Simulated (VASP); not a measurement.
# K2AgBiI6 (Fm-3m) in VASP: single point with PBEsol

Aim: the single point of K2AgBiI6 with PBEsol.

Program: VASP 6.6.1. These are calculated values, not measurements. Logs are shortened: lines on timing, memory, paths and dates and some standing lists are left out, and cuts for length are marked.

**1. The cell of the first run**

The structure is cubic, space group Fm-3m (No. 225). The conventional cell has a = 11.883 Å, b = 11.883 Å, c = 11.883 Å, α = 90.00°, β = 90.00°, γ = 90.00°. K (site symmetry -43m) has 12 I at 4.20 Å and 4 Ag at 5.15 Å and 4 Bi at 5.15 Å within 5.5 Å. Ag (site symmetry m-3m) has 6 I at 2.90 Å within 3.8 Å. Within 4.0 Å of Bi (site symmetry m-3m) lie 6 I at 3.04 Å. I (site symmetry 4mm) has 1 Ag at 2.90 Å and 1 Bi at 3.04 Å within 3.8 Å.

**2. Single point, PBEsol**

INCAR reads:

```
PREC     = Accurate       # precision mode
ENCUT    = 520            # plane-wave cutoff, eV
EDIFF    = 1E-6           # SCF threshold, eV
ISMEAR   = 0              # smearing method
SIGMA    = 0.05           # smearing width, eV
LREAL    = False          # projectors in reciprocal space
LASPH    = True           # aspherical terms in the spheres
NELM     = 60             # most SCF steps
ALGO     = Normal         # electronic algorithm
ISIF     = 2              # what is computed and relaxed
LWAVE    = False          # write WAVECAR
LCHARG   = True           # write CHGCAR
GGA      = PS             # functional
LELF     = True           # ELF
LVHAR    = True         
NBANDS   = 54             # bands
```

KPOINTS reads:

```
Automatic mesh
0
Gamma
  6 6 6
```

POSCAR reads:

```
K2AgBiI6
1.0
    0.0000000000      5.9416080816      5.9416080816
    5.9416080816      0.0000000000      5.9416080816
    5.9416080816      5.9416080816      0.0000000000
K Ag Bi I
2 1 1 6
Direct
    0.7500000000      0.7500000000      0.7500000000
    0.2500000000      0.2500000000      0.2500000000
    0.5000000000      0.5000000000      0.5000000000
    0.0000000000      0.0000000000      0.0000000000
    0.7443369619      0.2556630381      0.2556630381
    0.2556630381      0.2556630381      0.7443369619
    0.2556630381      0.7443369619      0.7443369619
    0.2556630381      0.7443369619      0.2556630381
    0.7443369619      0.2556630381      0.7443369619
    0.7443369619      0.7443369619      0.2556630381
```

Potentials or basis: VASP PAW PBE potentials, release 64 (K_sv, Ag, Bi_d, I).

The run is started by

```console
$ cat potpaw_PBE.64/K_sv/POTCAR potpaw_PBE.64/Ag/POTCAR potpaw_PBE.64/Bi_d/POTCAR potpaw_PBE.64/I/POTCAR > POTCAR
$ mpirun -np 1 vasp_std > vasp.out
```

OUTCAR:

```text
PREC = Accurate
   ENCUT = 520
   EDIFF = 1E-6
   ISMEAR = 0
   LREAL = False
   LASPH = True
   NELM = 60
   ISIF = 2
   GGA = PS

 ion  position               nearest neighbor table
   1  0.750  0.750  0.750-
   2  0.250  0.250  0.250-
   3  0.500  0.500  0.500-   5 2.90   6 2.90   7 2.90   8 2.90   9 2.90  10 2.90
   4  0.000  0.000  0.000-   5 3.04   6 3.04   7 3.04   8 3.04   9 3.04  10 3.04
   5  0.744  0.256  0.256-   3 2.90   4 3.04
   6  0.256  0.256  0.744-   3 2.90   4 3.04
   7  0.256  0.744  0.744-   3 2.90   4 3.04
   8  0.256  0.744  0.256-   3 2.90   4 3.04
   9  0.744  0.256  0.744-   3 2.90   4 3.04
  10  0.744  0.744  0.256-   3 2.90   4 3.04

  LATTYP: Found a face centered cubic cell.
 ALAT       =    11.8832161632

  Lattice vectors:

 A1 = (   0.0000000000,   5.9416080816,   5.9416080816)
 A2 = (   5.9416080816,   0.0000000000,   5.9416080816)
 A3 = (   5.9416080816,   5.9416080816,   0.0000000000)

Analysis of symmetry for initial positions (statically):
=====================================================================
 Subroutine PRICEL returns:
 Original cell was already a primitive cell.

 Routine SETGRP: Setting up the symmetry group for a
 face centered cubic supercell.

 Subroutine GETGRP returns: Found 48 space group operations
 (whereof 48 operations were pure point group operations)
 out of a pool of 48 trial point group operations.

The static configuration has the point symmetry O_h .

Analysis of symmetry for dynamics (positions and initial velocities):
=====================================================================
 Subroutine PRICEL returns:
 Original cell was already a primitive cell.

 Routine SETGRP: Setting up the symmetry group for a
 face centered cubic supercell.

 Subroutine GETGRP returns: Found 48 space group operations
 (whereof 48 operations were pure point group operations)
 out of a pool of 48 trial point group operations.

The dynamic configuration has the point symmetry O_h .

 Subroutine INISYM returns: Found 48 space group operations
 (whereof 48 operations are pure point group operations),
 and found     1 'primitive' translations

----------------------------------------------------------------------------------------

                                     Primitive cell

  volume of cell :     419.5097

  direct lattice vectors                    reciprocal lattice vectors
     0.000000000  5.941608082  5.941608082    -0.084152302  0.084152302  0.084152302
     5.941608082  0.000000000  5.941608082     0.084152302 -0.084152302  0.084152302
     5.941608082  5.941608082  0.000000000     0.084152302  0.084152302 -0.084152302

  length of vectors
     8.402702731  8.402702731  8.402702731     0.145756063  0.145756063  0.145756063

  position of ions in fractional coordinates (direct lattice)
     0.750000000  0.750000000  0.750000000
     0.250000000  0.250000000  0.250000000
     0.500000000  0.500000000  0.500000000
     0.000000000  0.000000000  0.000000000
     0.744336962  0.255663038  0.255663038
     0.255663038  0.255663038  0.744336962
     0.255663038  0.744336962  0.744336962
     0.255663038  0.744336962  0.255663038
     0.744336962  0.255663038  0.744336962
     0.744336962  0.744336962  0.255663038

  ion indices of the primitive-cell ions
   primitive index   ion index
                 1           1
                 2           2
                 3           3
                 4           4
                 5           5
                 6           6
                 7           7
                 8           8
                 9           9
                10          10

----------------------------------------------------------------------------------------

 KPOINTS: Automatic mesh

Automatic generation of k-mesh.
 Grid dimensions read from file:
 generate k-points for:    6    6    6

 Generating k-lattice:

  Cartesian coordinates                     Fractional coordinates (reciprocal lattice)
    -0.014025384  0.014025384  0.014025384     0.166666667  0.000000000  0.000000000
     0.014025384 -0.014025384  0.014025384     0.000000000  0.166666667  0.000000000
     0.014025384  0.014025384 -0.014025384     0.000000000  0.000000000  0.166666667

  Length of vectors
     0.024292677  0.024292677  0.024292677

  Shift w.r.t. Gamma in fractional coordinates (k-lattice)
     0.000000000  0.000000000  0.000000000

 Subroutine IBZKPT returns following result:
 ===========================================

 Found     16 irreducible k-points:

 Following reciprocal coordinates:
            Coordinates               Weight
  0.000000  0.000000  0.000000      1.000000
  0.166667  0.000000  0.000000      8.000000
  0.333333  0.000000  0.000000      8.000000
  0.500000  0.000000  0.000000      4.000000
  0.166667  0.166667  0.000000      6.000000
  0.333333  0.166667  0.000000     24.000000
[... 8 lines left out ...]
 -0.333333  0.333333  0.166667     24.000000
 -0.333333  0.500000  0.166667     12.000000
   k-points           NKPTS =     16   k-points in BZ     NKDIM =     16   number of bands    NBANDS=     54
   number of dos      NEDOS =    301   number of ions     NIONS =     10
   total plane-waves  NPLWV = 262144
   dimension x,y,z NGX =    64 NGY =   64 NGZ =   64
   dimension x,y,z NGXF=   128 NGYF=  128 NGZF=  128
   ions per type =               2   1   1   6
   NGX,Y,Z   is equivalent  to a cutoff of  12.66, 12.66, 12.66 a.u.
   NGXF,Y,Z  is equivalent  to a cutoff of  25.32, 25.32, 25.32 a.u.
 SYSTEM =  unknown system
   PREC   = accura    normal or accurate (medium, high low for compatibility)
   ISTART =      0    job   : 0-new  1-cont  2-samecut
   ICHARG =      2    charge: 1-file 2-atom 10-const
   ISPIN  =      1    spin polarized calculation?
   LNONCOLLINEAR =      F non collinear calculations
   LSORBIT =      F    spin-orbit coupling
   LASPH  =      T    aspherical Exc in radial PAW
   ENCUT  =  520.0 eV  38.22 Ry    6.18 a.u.  15.62 15.62 15.62*2*pi/ulx,y,z
   NELM   =     60;   NELMIN=  2; NELMDL= -5     # of ELM steps
   EDIFF  = 0.1E-05   stopping-criterion for ELM
   LREAL  =      F    real-space projection
   EDIFFG = 0.1E-04   stopping-criterion for IOM
   NSW    =      0    number of steps for IOM
   IBRION =     -1    ionic relax: 0-MD 1-quasi-New 2-CG
   NFREE  =      0    steps in history (QN), initial steepest desc. (CG)
   ISIF   =      2    stress and relaxation
   ISYM   =      2    0-nonsym 1-usesym 2-fastsym
   POTIM  = 0.5000    time-step for ionic-motion
   TEBEG  =    0.0;   TEEND  =   0.0 temperature during run
   PSTRESS=    0.0 pullay stress
   NELECT =      86.0000    total number of electrons
   NUPDOWN=      -1.0000    fix difference up-down
   EMIN   =  10.00;   EMAX   =-10.00  energy-range for DOS
   EFERMI =   0.00;   METHOD = LEGACY
   ISMEAR =     0;   SIGMA  =   0.05  broadening in eV -4-tet -1-fermi 0-gaus
   EFERMI_NEDOS =   21; number of points for ismear=-14 and -15
   IALGO  =     38    algorithm
   IMIX   =      4    mixing-type and parameters
     AMIX     =   0.40;   BMIX     =  1.00
     AMIX_MAG =   1.60;   BMIX_MAG =  1.00
  volume/ion in A,a.u.               =      41.95       283.10
  Fermi-wavevector in a.u.,A,eV,Ry     =   0.965296  1.824144 12.677848  0.931796
  Thomas-Fermi vector in A             =   2.095000
   LORBIT       =      0    0 simple, 1 ext, 2 COOP (PROOUT), +10 PAW based schemes
   GGA     = PS    functional components
   LHFCALC =     F    Hartree Fock is set to
   AEXX    =    0.0000 exact exchange contribution
   IVDW    =     0    specifies the selected vdW correction
   LEPSILON=     F    determine dielectric tensor
   LRPA    =     F    only Hartree local field effects (RPA)
 non-spin polarized calculation
 Gauss-broadening in eV      SIGMA  =   0.05
  energy-cutoff  :      520.00
  volume of cell :      419.51
 maximum number of plane-waves:     11320
 NGX is ok and might be reduce to    64
   NGX = 31   NGY = 31   NGZ = 31

 number of electron      86.0000008 magnetization

 Free energy of the ion-electron system (eV)
  ---------------------------------------------------
  ext. energy  EPLUGINS =         0.00000000
  ---------------------------------------------------
  free energy    TOTEN  =       -27.85344625 eV

  energy without entropy =      -27.85344625  energy(sigma->0) =      -27.85344625

 E-fermi :   2.3369     XC(G=0):  -7.8547

 val. band max:        2.1065295192   @ k =   0.5000   0.5000   0.0000
 cond. band min:       2.7031882790   @ k =   0.5000   0.0000   0.0000
 fundamental gap:      0.5966587597
 Fermi energy:         2.3368653466

 k-point     1 :       0.0000    0.0000    0.0000
  band No.  band energies     occupation
      1     -28.1358      2.00000
      2     -28.1357      2.00000
      3     -20.9498      2.00000
      4     -20.9498      2.00000
      5     -20.9209      2.00000
      6     -20.9209      2.00000
[... 46 lines left out ...]
     53       6.9758      0.00000
     54       6.9758      0.00000

 k-point     2 :       0.1667    0.0000    0.0000
  band No.  band energies     occupation
      1     -28.1358      2.00000
      2     -28.1357      2.00000
      3     -20.9498      2.00000
      4     -20.9498      2.00000
      5     -20.9209      2.00000
      6     -20.9208      2.00000
[... 46 lines left out ...]
     53       7.1374      0.00000
     54       7.1374      0.00000
[... 739 lines left out ...]
     53       7.5240      0.00000
     54       7.8039      0.00000

 k-point    16 :      -0.3333    0.5000    0.1667
  band No.  band energies     occupation
      1     -28.1357      2.00000
      2     -28.1357      2.00000
      3     -20.9499      2.00000
      4     -20.9498      2.00000
      5     -20.9209      2.00000
      6     -20.9208      2.00000
[... 46 lines left out ...]
     53       7.7137      0.00000
     54       7.7385      0.00000

------------------------ aborting loop because EDIFF is reached ----------------------------------------

  FORCE on cell =-STRESS in cart. coord.  units (eV):
  Direction    XX          YY          ZZ          XY          YZ          ZX
  --------------------------------------------------------------------------------------
  -------------------------------------------------------------------------------------
  Total       -0.0642368     -0.0642368     -0.0642368     -0.0000000      0.0000000      0.0000000
  in kB       -0.2453311     -0.2453311     -0.2453311     -0.0000000      0.0000000      0.0000000
  external PRESSURE =      -0.2453311 kB  Pullay stress =       0.0000000 kB

 VOLUME and BASIS-vectors are now :
 -----------------------------------------------------------------------------
  energy-cutoff  :      520.00
  volume of cell :      419.51
      direct lattice vectors                 reciprocal lattice vectors
     0.000000000  5.941608082  5.941608082    -0.084152302  0.084152302  0.084152302
     5.941608082  0.000000000  5.941608082     0.084152302 -0.084152302  0.084152302
     5.941608082  5.941608082  0.000000000     0.084152302  0.084152302 -0.084152302

 POSITION                                       TOTAL-FORCE (eV/Angst)
 -----------------------------------------------------------------------------------
      8.91241      8.91241      8.91241         0.000000     -0.000000      0.000000
      2.97080      2.97080      2.97080        -0.000000     -0.000000      0.000000
      5.94161      5.94161      5.94161         0.000000     -0.000000     -0.000000
      0.00000      0.00000      0.00000         0.000000     -0.000000      0.000000
      3.03810      5.94161      5.94161         0.008742     -0.000000      0.000000
      5.94161      5.94161      3.03810         0.000000     -0.000000      0.008742
      8.84512      5.94161      5.94161        -0.008742     -0.000000      0.000000
      5.94161      3.03810      5.94161         0.000000      0.008742      0.000000
      5.94161      8.84512      5.94161         0.000000     -0.008742      0.000000
      5.94161      5.94161      8.84512         0.000000     -0.000000     -0.008742
 -----------------------------------------------------------------------------------
    total drift:                               -0.000000      0.000000      0.000000

  FREE ENERGIE OF THE ION-ELECTRON SYSTEM (eV)
  ---------------------------------------------------
  free  energy   TOTEN  =       -27.8534462478 eV

  energy  without entropy=      -27.8534462478  energy(sigma->0) =      -27.85344625
```

Run time: 12 min. Hardware: 1 thread of Intel Xeon (Emerald Rapids), shared host; peak memory 0.8 GiB.

What came out:

- Free energy: -27.8534 eV
- Pressure: 0.0 GPa
- Largest force: 0.009 eV/Å
- Band gap on the k mesh: 0.60 eV (least direct gap 1.48 eV)

Forces in eV/Å, atoms in the order of the input:
```
K    0.000  0.000  0.000
K    0.000  0.000  0.000
Ag   0.000  0.000  0.000
Bi   0.000  0.000  0.000
I    0.009  0.000  0.000
I    0.000  0.000  0.009
I   -0.009  0.000  0.000
I    0.000  0.009  0.000
I    0.000 -0.009  0.000
I    0.000  0.000 -0.009
```

Levels at points of the mesh, in eV from the valence-band top:
| k point | band 39 | band 40 | band 41 | band 42 | band 43 | band 44 | band 45 | band 46 | band 47 | band 48 |
| --- | --- | --- | --- | --- | --- | --- | --- | --- | --- | --- |
| (0.00, 0.00, 0.00) | -0.62 | -0.62 | -0.62 | -0.42 | -0.42 | 1.73 | 1.73 | 1.73 | 2.64 | 3.18 |
| (0.50, 0.00, 0.00) | -1.03 | -1.03 | -1.01 | -0.89 | -0.89 | 0.60 | 3.29 | 3.29 | 3.88 | 3.95 |
| (0.50, 0.50, 0.00) | -1.31 | -1.31 | -0.64 | -0.43 | 0.00 | 2.16 | 2.16 | 2.39 | 3.94 | 4.35 |

Caveat: the PAW data sets were made with another functional, which shifts forces and pressure a little; spin-orbit coupling is left out, which moves the levels of the heavy elements. A k mesh can miss the band edges.
